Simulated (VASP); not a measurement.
ScHg, 2 atoms in the cell. It takes space group Pm-3m (No. 221, cubic). The conventional cell has a = 3.473 Å, b = 3.473 Å, c = 3.473 Å, α = 90.00°, β = 90.00°, γ = 90.00°. Sc (site symmetry m-3m) has 8 Hg at 3.01 Å as nearest neighbours. Hg (site symmetry m-3m) is surrounded by 8 Sc at 3.01 Å.  The cell isn't the ideal one: relaxed again under DFT PBE+D3(BJ), scalar-relativistic, plane waves, PAW.

| Quantity | Value |
| --- | --- |
| Program | VASP 6.6.1 |
| Task | single point |
| Functional | PBE |
| Dispersion | D3(BJ) |
| Potentials or basis | VASP PAW PBE potentials, release 64 (Sc_sv, Hg) |
| Cutoff | 520 eV |
| k mesh | 12 × 12 × 12 |
| Occupations | gaussian, width 0.1 eV |
| Spin | no spin polarisation |
| Dipole correction | no |
| Further INCAR settings | ALGO = Fast; EDIFF = 1e-06; NBANDS = 18 |

Potentials or basis: VASP PAW PBE potentials, release 64 (Sc_sv, Hg).

Launch:

```console
$ cat potpaw_PBE.64/Sc_sv/POTCAR potpaw_PBE.64/Hg/POTCAR > POTCAR
$ mpirun -np 1 vasp_std > vasp.out
```

Hardware: 1 thread of AMD EPYC 9R45 96-Core Processor (Zen 5), with other jobs on the host.

Question: How long does it take, and how much memory?

Answer: It took 39 s on 1 thread of AMD EPYC 9R45 96-Core Processor (Zen 5) (shared host), peak memory 0.18 GiB. Counts: scf iterations 15, k points 84.
